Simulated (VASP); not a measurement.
# LuRu3C (Pm-3m) in VASP: notebook

The runs below take LuRu3C through single point, with PBEsol+D4.

Program: VASP 6.6.1. These are calculated values, not measurements. Logs are shortened: lines on timing, memory, paths and dates and some standing lists are left out, and cuts for length are marked.

## (1) The cell of the first run

It takes space group Pm-3m (No. 221, cubic). The conventional cell has a = 4.102 Å, b = 4.102 Å, c = 4.102 Å, α = 90.00°, β = 90.00°, γ = 90.00°. Lu (site symmetry m-3m) has 12 Ru at 2.90 Å and 8 C at 3.55 Å within 3.8 Å. Within 2.7 Å of Ru (site symmetry 4/mmm) lie 2 C at 2.05 Å. Within 2.7 Å of C (site symmetry m-3m) lie 6 Ru at 2.05 Å.

## (2) Single point, PBEsol+D4

Input file INCAR:

```
PREC     = Accurate       # precision mode
ENCUT    = 520            # plane-wave cutoff, eV
EDIFF    = 1E-6           # SCF threshold, eV
ISMEAR   = -1             # smearing method
SIGMA    = 0.1            # smearing width, eV
LREAL    = F              # projectors in reciprocal space
LASPH    = T              # aspherical terms in the spheres
NELM     = 80             # most SCF steps
ALGO     = Normal         # electronic algorithm
ISIF     = 2              # what is computed and relaxed
LWAVE    = F              # write WAVECAR
LCHARG   = T              # write CHGCAR
GGA      = PS             # functional
IVDW     = 13             # dispersion correction
LELF     = T              # ELF
LVHAR    = T            
NBANDS   = 44             # bands
```

Input file KPOINTS:

```
Automatic mesh
0
Gamma
  2 2 2
```

Input file POSCAR:

```
LuRu3C
1.0
    4.1025000000      0.0000000000      0.0000000000
    0.0000000000      4.1025000000      0.0000000000
    0.0000000000      0.0000000000      4.1025000000
Lu Ru C
1 3 1
Direct
    0.5000000000      0.5000000000      0.5000000000
    0.5000000000      0.0000000000      0.0000000000
    0.0000000000      0.5000000000      0.0000000000
    0.0000000000      0.0000000000      0.5000000000
    0.0000000000      0.0000000000      0.0000000000
```

Potentials or basis: VASP PAW PBE potentials, release 64 (Lu, Ru_pv, C).

Launch:

```bash
cat potpaw_PBE.64/Lu/POTCAR potpaw_PBE.64/Ru_pv/POTCAR potpaw_PBE.64/C/POTCAR > POTCAR
mpirun -np 1 vasp_std > vasp.out
```

OUTCAR:

```text
PREC = Accurate
   ENCUT = 520
   EDIFF = 1E-6
   ISMEAR = -1
   LREAL = F
   LASPH = T
   NELM = 80
   ISIF = 2
   GGA = PS
   IVDW = 13

 ion  position               nearest neighbor table
   1  0.500  0.500  0.500-   2 2.90   3 2.90   4 2.90   2 2.90   3 2.90   2 2.90   4 2.90   2 2.90
                             3 2.90   4 2.90   3 2.90   4 2.90
   2  0.500  0.000  0.000-   5 2.05   5 2.05   4 2.90   1 2.90   1 2.90   4 2.90   1 2.90   3 2.90
                             1 2.90   3 2.90   4 2.90   3 2.90   4 2.90   3 2.90
   3  0.000  0.500  0.000-   5 2.05   5 2.05   4 2.90   1 2.90   1 2.90   4 2.90   2 2.90   4 2.90
                             2 2.90   4 2.90   1 2.90   2 2.90   1 2.90   2 2.90
   4  0.000  0.000  0.500-   5 2.05   5 2.05   3 2.90   1 2.90   2 2.90   3 2.90   2 2.90   1 2.90
                             3 2.90   3 2.90   1 2.90   2 2.90   2 2.90   1 2.90
   5  0.000  0.000  0.000-   2 2.05   3 2.05   4 2.05   4 2.05   3 2.05   2 2.05

  LATTYP: Found a simple cubic cell.
 ALAT       =     4.1025000000

  Lattice vectors:

 A1 = (   4.1025000000,   0.0000000000,   0.0000000000)
 A2 = (   0.0000000000,   4.1025000000,   0.0000000000)
 A3 = (   0.0000000000,   0.0000000000,   4.1025000000)

Analysis of symmetry for initial positions (statically):
=====================================================================
 Subroutine PRICEL returns:
 Original cell was already a primitive cell.

 Routine SETGRP: Setting up the symmetry group for a
 simple cubic supercell.

 Subroutine GETGRP returns: Found 48 space group operations
 (whereof 48 operations were pure point group operations)
 out of a pool of 48 trial point group operations.

The static configuration has the point symmetry O_h .

Analysis of symmetry for dynamics (positions and initial velocities):
=====================================================================
 Subroutine PRICEL returns:
 Original cell was already a primitive cell.

 Routine SETGRP: Setting up the symmetry group for a
 simple cubic supercell.

 Subroutine GETGRP returns: Found 48 space group operations
 (whereof 48 operations were pure point group operations)
 out of a pool of 48 trial point group operations.

The dynamic configuration has the point symmetry O_h .

 Subroutine INISYM returns: Found 48 space group operations
 (whereof 48 operations are pure point group operations),
 and found     1 'primitive' translations

----------------------------------------------------------------------------------------

                                     Primitive cell

  volume of cell :      69.0472

  direct lattice vectors                    reciprocal lattice vectors
     4.102500000  0.000000000  0.000000000     0.243753809  0.000000000  0.000000000
     0.000000000  4.102500000  0.000000000     0.000000000  0.243753809  0.000000000
     0.000000000  0.000000000  4.102500000     0.000000000  0.000000000  0.243753809

  length of vectors
     4.102500000  4.102500000  4.102500000     0.243753809  0.243753809  0.243753809

  position of ions in fractional coordinates (direct lattice)
     0.500000000  0.500000000  0.500000000
     0.500000000  0.000000000  0.000000000
     0.000000000  0.500000000  0.000000000
     0.000000000  0.000000000  0.500000000
     0.000000000  0.000000000  0.000000000

  ion indices of the primitive-cell ions
   primitive index   ion index
                 1           1
                 2           2
                 3           3
                 4           4
                 5           5

----------------------------------------------------------------------------------------

 KPOINTS: Automatic mesh

Automatic generation of k-mesh.
 Grid dimensions read from file:
 generate k-points for:    2    2    2

 Generating k-lattice:

  Cartesian coordinates                     Fractional coordinates (reciprocal lattice)
     0.121876904  0.000000000  0.000000000     0.500000000  0.000000000  0.000000000
     0.000000000  0.121876904  0.000000000     0.000000000  0.500000000  0.000000000
     0.000000000  0.000000000  0.121876904     0.000000000  0.000000000  0.500000000

  Length of vectors
     0.121876904  0.121876904  0.121876904

  Shift w.r.t. Gamma in fractional coordinates (k-lattice)
     0.000000000  0.000000000  0.000000000

 Subroutine IBZKPT returns following result:
 ===========================================

 Found      4 irreducible k-points:

 Following reciprocal coordinates:
            Coordinates               Weight
  0.000000  0.000000  0.000000      1.000000
  0.500000  0.000000  0.000000      3.000000
  0.500000  0.500000  0.000000      3.000000
  0.500000  0.500000  0.500000      1.000000
   k-points           NKPTS =      4   k-points in BZ     NKDIM =      4   number of bands    NBANDS=     44
   number of dos      NEDOS =    301   number of ions     NIONS =      5
   total plane-waves  NPLWV =  32768
   dimension x,y,z NGX =    32 NGY =   32 NGZ =   32
   dimension x,y,z NGXF=    64 NGYF=   64 NGZF=   64
   ions per type =               1   3   1
   NGX,Y,Z   is equivalent  to a cutoff of  12.97, 12.97, 12.97 a.u.
   NGXF,Y,Z  is equivalent  to a cutoff of  25.93, 25.93, 25.93 a.u.
 SYSTEM =  unknown system
   PREC   = accura    normal or accurate (medium, high low for compatibility)
   ISTART =      0    job   : 0-new  1-cont  2-samecut
   ICHARG =      2    charge: 1-file 2-atom 10-const
   ISPIN  =      1    spin polarized calculation?
   LNONCOLLINEAR =      F non collinear calculations
   LSORBIT =      F    spin-orbit coupling
   LASPH  =      T    aspherical Exc in radial PAW
   ENCUT  =  520.0 eV  38.22 Ry    6.18 a.u.   7.63  7.63  7.63*2*pi/ulx,y,z
   NELM   =     80;   NELMIN=  2; NELMDL= -5     # of ELM steps
   EDIFF  = 0.1E-05   stopping-criterion for ELM
   LREAL  =      F    real-space projection
   EDIFFG = 0.1E-04   stopping-criterion for IOM
   NSW    =      0    number of steps for IOM
   IBRION =     -1    ionic relax: 0-MD 1-quasi-New 2-CG
   NFREE  =      0    steps in history (QN), initial steepest desc. (CG)
   ISIF   =      2    stress and relaxation
   ISYM   =      2    0-nonsym 1-usesym 2-fastsym
   POTIM  = 0.5000    time-step for ionic-motion
   TEBEG  =    0.0;   TEEND  =   0.0 temperature during run
   PSTRESS=    0.0 pullay stress
   NELECT =      71.0000    total number of electrons
   NUPDOWN=      -1.0000    fix difference up-down
   EMIN   =  10.00;   EMAX   =-10.00  energy-range for DOS
   EFERMI =   0.00;   METHOD = LEGACY
   ISMEAR =    -1;   SIGMA  =   0.10  broadening in eV -4-tet -1-fermi 0-gaus
   EFERMI_NEDOS =   21; number of points for ismear=-14 and -15
   IALGO  =     38    algorithm
   IMIX   =      4    mixing-type and parameters
     AMIX     =   0.40;   BMIX     =  1.00
     AMIX_MAG =   1.60;   BMIX_MAG =  1.00
  volume/ion in A,a.u.               =      13.81        93.19
  Fermi-wavevector in a.u.,A,eV,Ry     =   1.652389  3.122563 37.149214  2.730390
  Thomas-Fermi vector in A             =   2.741007
   LORBIT       =      0    0 simple, 1 ext, 2 COOP (PROOUT), +10 PAW based schemes
   GGA     = PS    functional components
   LHFCALC =     F    Hartree Fock is set to
   AEXX    =    0.0000 exact exchange contribution
   IVDW    =    13    specifies the selected vdW correction
   LEPSILON=     F    determine dielectric tensor
   LRPA    =     F    only Hartree local field effects (RPA)
 non-spin polarized calculation
  energy-cutoff  :      520.00
  volume of cell :       69.05
 maximum number of plane-waves:      1863
 NGX is ok and might be reduce to    32
   NGX = 15   NGY = 15   NGZ = 15

 number of electron      71.0000043 magnetization

 Free energy of the ion-electron system (eV)
  ---------------------------------------------------
  ext. energy  EPLUGINS =         0.00000000
  ---------------------------------------------------
  free energy    TOTEN  =       -45.99456677 eV

  energy without entropy =      -45.87128645  energy(sigma->0) =      -45.93292661

 E-fermi :   8.8023     XC(G=0): -13.5021

 val. band max:        8.7945115075   @ k =   0.5000   0.0000   0.0000
 cond. band min:       9.9212012429   @ k =   0.5000   0.5000   0.5000
 fundamental gap:      1.1266897354
 Fermi energy:         8.8022859631

 k-point     1 :       0.0000    0.0000    0.0000
  band No.  band energies     occupation
      1     -45.9846      2.00000
      2     -33.9694      2.00000
      3     -33.9694      2.00000
      4     -33.9694      2.00000
      5     -33.3406      2.00000
      6     -33.3406      2.00000
[... 36 lines left out ...]
     43      15.3155      0.00000
     44      15.3156      0.00000

 k-point     2 :       0.5000    0.0000    0.0000
  band No.  band energies     occupation
      1     -45.9847      2.00000
      2     -33.9421      2.00000
      3     -33.9421      2.00000
      4     -33.9196      2.00000
      5     -33.3974      2.00000
      6     -33.3682      2.00000
[... 36 lines left out ...]
     43      13.2111      0.00000
     44      14.8370      0.00000

 k-point     3 :       0.5000    0.5000    0.0000
  band No.  band energies     occupation
      1     -45.9840      2.00000
      2     -34.0945      2.00000
      3     -33.9150      2.00000
      4     -33.7401      2.00000
      5     -33.5142      2.00000
      6     -33.3735      2.00000
[... 36 lines left out ...]
     43      12.6935      0.00000
     44      13.9398      0.00000

 k-point     4 :       0.5000    0.5000    0.5000
  band No.  band energies     occupation
      1     -45.9823      2.00000
      2     -34.2654      2.00000
      3     -33.7398      2.00000
      4     -33.7398      2.00000
      5     -33.5207      2.00000
      6     -33.5207      2.00000
[... 36 lines left out ...]
     43      15.5107      0.00000
     44      15.5107      0.00000

------------------------ aborting loop because EDIFF is reached ----------------------------------------

  DFT-D4 for vdW energy calculation

  Edisp (eV):   -1.15071

  FORCE on cell =-STRESS in cart. coord.  units (eV):
  Direction    XX          YY          ZZ          XY          YZ          ZX
  --------------------------------------------------------------------------------------
  -------------------------------------------------------------------------------------
  Total      -2.57714    -2.57714    -2.57714     0.00000     0.00000     0.00000
  in kB     -59.80018   -59.80018   -59.80018     0.00000     0.00000     0.00000
  external pressure =      -59.80 kB  Pullay stress =        0.00 kB

 VOLUME and BASIS-vectors are now :
 -----------------------------------------------------------------------------
  energy-cutoff  :      520.00
  volume of cell :       69.05
      direct lattice vectors                 reciprocal lattice vectors
     4.102500000  0.000000000  0.000000000     0.243753809  0.000000000  0.000000000
     0.000000000  4.102500000  0.000000000     0.000000000  0.243753809  0.000000000
     0.000000000  0.000000000  4.102500000     0.000000000  0.000000000  0.243753809

 POSITION                                       TOTAL-FORCE (eV/Angst)
 -----------------------------------------------------------------------------------
      2.05125      2.05125      2.05125         0.000000      0.000000      0.000000
      2.05125      0.00000      0.00000         0.000000      0.000000      0.000000
      0.00000      2.05125      0.00000         0.000000      0.000000      0.000000
      0.00000      0.00000      2.05125         0.000000      0.000000      0.000000
      0.00000      0.00000      0.00000         0.000000      0.000000      0.000000
 -----------------------------------------------------------------------------------
    total drift:                                0.000000      0.000000     -0.000000

  FREE ENERGIE OF THE ION-ELECTRON SYSTEM (eV)
  ---------------------------------------------------
  free  energy   TOTEN  =       -47.1452802187 eV

  energy  without entropy=      -47.0219999018  energy(sigma->0) =      -47.08364006
```

Run time: 35 s. Hardware: 1 thread of Intel Xeon 8259CL, shared host; peak memory 0.19 GiB.

Results:

| Item | Value |
| --- | --- |
| Free energy | -47.1453 eV |
| Pressure | -6.0 GPa |
| Dispersion energy per atom | -0.230 eV |

Levels at points of the mesh, in eV from the Fermi level:
```
           k point  band 33  band 34  band 35  band 36  band 37  band 38
(0.00, 0.00, 0.00)    -1.31    -0.55    -0.55     1.32     1.34     1.34
(0.50, 0.00, 0.00)    -0.61    -0.50    -0.50    -0.01     1.35     1.55
(0.50, 0.50, 0.00)    -1.90    -0.86    -0.51    -0.39    -0.01     2.40
(0.50, 0.50, 0.50)    -0.65     1.12     1.12     1.12     1.45     1.45
```

Caveat: the k points lie up to 0.77 Å⁻¹ apart; the PAW data sets were made with another functional, which shifts forces and pressure a little; spin-orbit coupling is left out, which moves the levels of the heavy elements; pairwise dispersion overbinds metals, which lowers pressure and volume.

## (3) Single point, PBEsol+D4

Input file INCAR:

```
SYSTEM = LuRu3C
  ALGO = Normal
  EDIFF = 1E-6
  ENCUT = 520
  GGA = PS
  ISIF = 2
  ISMEAR = -1
  IVDW = 13
  LASPH = .True.
  LCHARG = .False.
  LREAL = .False.
  LWAVE = .False.
  NBANDS = 44
  NELM = 100
  PREC = Accurate
  SIGMA = 0.1
```

Input file KPOINTS:

```
k-points
0
Gamma
  3 3 3
  0 0 0
```

POSCAR is that of step 2.

Potentials or basis: VASP PAW PBE potentials, release 64 (Lu, Ru_pv, C).

Launch:

```bash
cat potpaw_PBE.64/Lu/POTCAR potpaw_PBE.64/Ru_pv/POTCAR potpaw_PBE.64/C/POTCAR > POTCAR
mpirun -np 1 vasp_std > vasp.out
```

Run time: 37 s. Hardware: 1 thread of Intel Xeon 8259CL, shared host; peak memory 0.19 GiB.

The run converged. Its results:

| Quantity | Value |
| --- | --- |
| Free energy | -47.3782 eV |
| Pressure | -4.9 GPa |
| Dispersion energy per atom | -0.230 eV |

Levels at points of the mesh, in eV from the Fermi level:
| k point | band 32 | band 33 | band 34 | band 35 | band 36 | band 37 | band 38 | band 39 |
| --- | --- | --- | --- | --- | --- | --- | --- | --- |
| (0.00, 0.00, 0.00) | -1.13 | -1.13 | -0.39 | -0.39 | 1.43 | 1.49 | 1.49 | 1.49 |

Caveat: the k points lie up to 0.51 Å⁻¹ apart; the PAW data sets were made with another functional, which shifts forces and pressure a little; spin-orbit coupling is left out, which moves the levels of the heavy elements; pairwise dispersion overbinds metals, which lowers pressure and volume.
